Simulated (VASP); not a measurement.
# PbSe, energy and pressure at two fixed cells: which settings are enough?

PbSe, R3m (no. 160), 2 atoms in the cell. Rev-vdW-DF2; PAW potentials Pb_d, Se (PBE set). VASP 6.6.1.

Wanted: energy difference within 1 meV/atom; pressure within 0.1 GPa; forces within 0.005 eV/Å; gap on the mesh within 0.01 eV.

Second cell: the given cell, volume scaled by 1.03.

The series start from ENCUT (eV): 520; k mesh: 5 x 5 x 5; PREC and ADDGRID: Accurate; LASPH: yes; EDIFF (eV): 1e-7; ALGO and mixing: Normal; LREAL: no; GGA_COMPAT: no. Each series keeps the choices made before it, and each single choice may use up half of a tolerance. Times cover all steps of a run.

## ENCUT (eV)

| ENCUT (eV) | Energy difference (meV/atom) | Pressure (GPa) | Forces, largest deviation (eV/Å) | Gap on the mesh (eV) |
|---|---|---|---|---|
| 300 | -1.9 | 0.78 | 0.0001 | 1.175 |
| 350 | -2.3 | 0.82 | 0.0000 | 1.175 |
| 400 | -2.1 | 1.07 | 0.0000 | 1.175 |
| 450 | -2.1 | 1.12 | 0.0001 | 1.175 |
| 520 | -2.1 | 1.09 | 0.0000 | 1.175 |
| 600 | -2.1 | 1.12 | 0.0000 | 1.175 |
| 700 | -2.1 | 1.12 | 0.0000 | 1.175 |
| 800 (reference) | -2.1 | 1.12 | 0.0000 | 1.175 |

Chosen: 450, the loosest value from which every tighter one stays within half of the tolerance.

## k mesh

| k mesh | Energy difference (meV/atom) | Pressure (GPa) | Forces, largest deviation (eV/Å) | Gap on the mesh (eV) | Time (s) |
|---|---|---|---|---|---|
| 3 x 3 x 3 | 2.0 | 0.36 | 0.0136 | 2.004 | 42 |
| 4 x 4 x 4 | -2.0 | 1.23 | 0.0426 | 0.286 | 43 |
| 5 x 5 x 5 | -2.1 | 1.12 | 0.0056 | 1.175 | 45 |
| 6 x 6 x 6 | -2.6 | 1.22 | 0.0092 | 0.286 | 46 |
| 9 x 9 x 9 (reference) | -3.0 | 1.27 | 0.0000 | 0.684 | 51 |

Chosen: 9 x 9 x 9; the next looser run is off by more than half of the tolerance, so convergence isn't shown beyond this value.

## PREC and ADDGRID

| PREC and ADDGRID | Energy difference (meV/atom) | Pressure (GPa) | Forces, largest deviation (eV/Å) | Gap on the mesh (eV) | Time (s) |
|---|---|---|---|---|---|
| Low | -2.9 | 1.25 | 0.0008 | 0.684 | 8.7 |
| Normal | -3.0 | 1.27 | 0.0000 | 0.684 | 24 |
| Accurate | -3.0 | 1.27 | 0.0000 | 0.684 | 51 |
| Accurate, ADDGRID (reference) | -2.9 | 1.27 | 0.0000 | 0.684 | 60 |

Chosen: Low.

## LASPH

| LASPH | Energy difference (meV/atom) | Pressure (GPa) | Forces, largest deviation (eV/Å) | Gap on the mesh (eV) | Time (s) |
|---|---|---|---|---|---|
| no | -2.9 | 1.25 | 0.0000 | 0.684 | 8.3 |
| yes (reference) | -2.9 | 1.25 | 0.0000 | 0.684 | 8.7 |

Chosen: no.

## EDIFF (eV)

| EDIFF (eV) | Energy difference (meV/atom) | Pressure (GPa) | Forces, largest deviation (eV/Å) | Gap on the mesh (eV) | Time (s) |
|---|---|---|---|---|---|
| 0.0001 | -2.9 | 1.37 | 0.0001 | 0.683 | 6.7 |
| 1e-5 | -2.9 | 1.26 | 0.0000 | 0.684 | 7.3 |
| 1e-6 | -2.9 | 1.24 | 0.0000 | 0.684 | 7.5 |
| 1e-7 | -2.9 | 1.25 | 0.0000 | 0.684 | 8.3 |
| 1e-8 (reference) | -2.9 | 1.25 | 0.0000 | 0.684 | 8.7 |

Chosen: 1e-5.

## ALGO and mixing

| ALGO and mixing | Energy difference (meV/atom) | Pressure (GPa) | Forces, largest deviation (eV/Å) | Gap on the mesh (eV) | Time (s) |
|---|---|---|---|---|---|
| Normal | -2.9 | 1.26 | 0.0000 | 0.684 | 7.3 |
| Fast | -2.9 | 1.26 | 0.0001 | 0.684 | 7.7 |
| All | -2.9 | 1.21 | 0.0000 | 0.684 | 9.7 |
| Damped, TIME 0.4 | -2.9 | 1.29 | 0.0000 | 0.684 | 9.4 |

Chosen: Normal; no other choice that stays within half of the tolerance saves 30 % of the time.

## LREAL

| LREAL | Energy difference (meV/atom) | Pressure (GPa) | Forces, largest deviation (eV/Å) | Gap on the mesh (eV) | Time (s) |
|---|---|---|---|---|---|
| no | -2.9 | 1.26 | 0.0000 | 0.684 | 7.3 |
| Auto | 3.0 | 1.48 | 0.0157 | 0.683 | 7.7 |

Chosen: no.

## GGA_COMPAT

| GGA_COMPAT | Energy difference (meV/atom) | Pressure (GPa) | Forces, largest deviation (eV/Å) | Gap on the mesh (eV) | Time (s) |
|---|---|---|---|---|---|
| no | -2.9 | 1.26 | 0.0000 | 0.684 | 7.3 |
| yes | -2.9 | 1.26 | 0.0000 | 0.684 | 7.4 |

Chosen: no.

## All choices together

| Input | Energy difference (meV/atom) | Pressure (GPa) | Forces, largest deviation (eV/Å) | Gap on the mesh (eV) |
|---|---|---|---|---|
| program defaults, coarse mesh (naive) | 2.5 | -0.09 | 0.0142 | 2.003 |
| chosen settings | -2.9 | 1.26 | 0.0008 | 0.684 |
| reference settings throughout | -2.9 | 1.28 | 0.0000 | 0.684 |

The chosen settings stay within the tolerance of the reference run, but the reference itself isn't shown to be converged in: k mesh.

Values of the reference run: Forces: 0.02155, 0.02155, 0.02155, -0.02155, -0.02155, -0.02155 eV/Å.

## The input

INCAR:
```
SYSTEM = PbSe
PREC = Low
ENCUT = 450
EDIFF = 1E-5
ISMEAR = 0
SIGMA = 0.02
LREAL = .False.
LASPH = .False.
GGA_COMPAT = .False.
ALGO = Normal
NELM = 150
ISIF = 2
LWAVE = .False.
LCHARG = .False.
GGA = MK
PARAM1 = 0.1234568
PARAM2 = 0.7114
ZAB_VDW = -1.8867
LUSE_VDW = .True.
AGGAC = 0.0
NBANDS = 17
KPAR = 4
```

KPOINTS:
```
Automatic mesh
0
Gamma
  9 9 9
  0 0 0
```

POSCAR.step1:
```
PbSe
1.0
    0.0000000000      3.0909554363      3.0909554363
    3.0909554363      0.0000000000      3.0909554363
    3.0909554363      3.0909554363      0.0000000000
Pb Se
1 1
Direct
    0.0000000000      0.0000000000      0.0000000000
    0.5000000000      0.5000000000      0.5000000000
```

POSCAR.step2:
```
PbSe
1.0
    0.0000000000      3.0606500000      3.0606500000
    3.0606500000      0.0000000000      3.0606500000
    3.0606500000      3.0606500000      0.0000000000
Pb Se
1 1
Direct
    0.0000000000      0.0000000000      0.0000000000
    0.5047159100      0.5047159100      0.5047159100
```

Commands (each step's output is kept before the next begins):
```
cat potpaw_PBE.64/Pb_d/POTCAR potpaw_PBE.64/Se/POTCAR > POTCAR
cp POSCAR.step1 POSCAR
mpirun -np 4 vasp_std > vasp.out
rm WAVECAR CHG
cp POSCAR.step2 POSCAR
mpirun -np 4 vasp_std > vasp.out
```

Limits: Spin-orbit coupling is left out, and with elements this heavy it changes the gap; one atom is displaced by 0.05 Å on purpose; pressure, forces and gap belong to that cell (POSCAR.step2), and the energy difference is that of POSCAR.step1 less this one, displacement or strain included; the gap is that of the mesh's own k points, so odd and even meshes can disagree.

The chosen input took VASP 6.6.1 7.3 s on 4 cores (Intel Xeon 6975P-C (Granite Rapids)), a shared host.

## An input that fails: AGGAC

It runs to its end, but against the unchanged starting input it is off by 30.3 meV/atom in the energy difference, 5.81 GPa in the pressure, 0.0045 eV/Å in the forces, 0.164 eV in the gap on the mesh.

Changes against the starting input:
```
(all steps)
- AGGAC = 0.0
+ AGGAC = 1.0
```
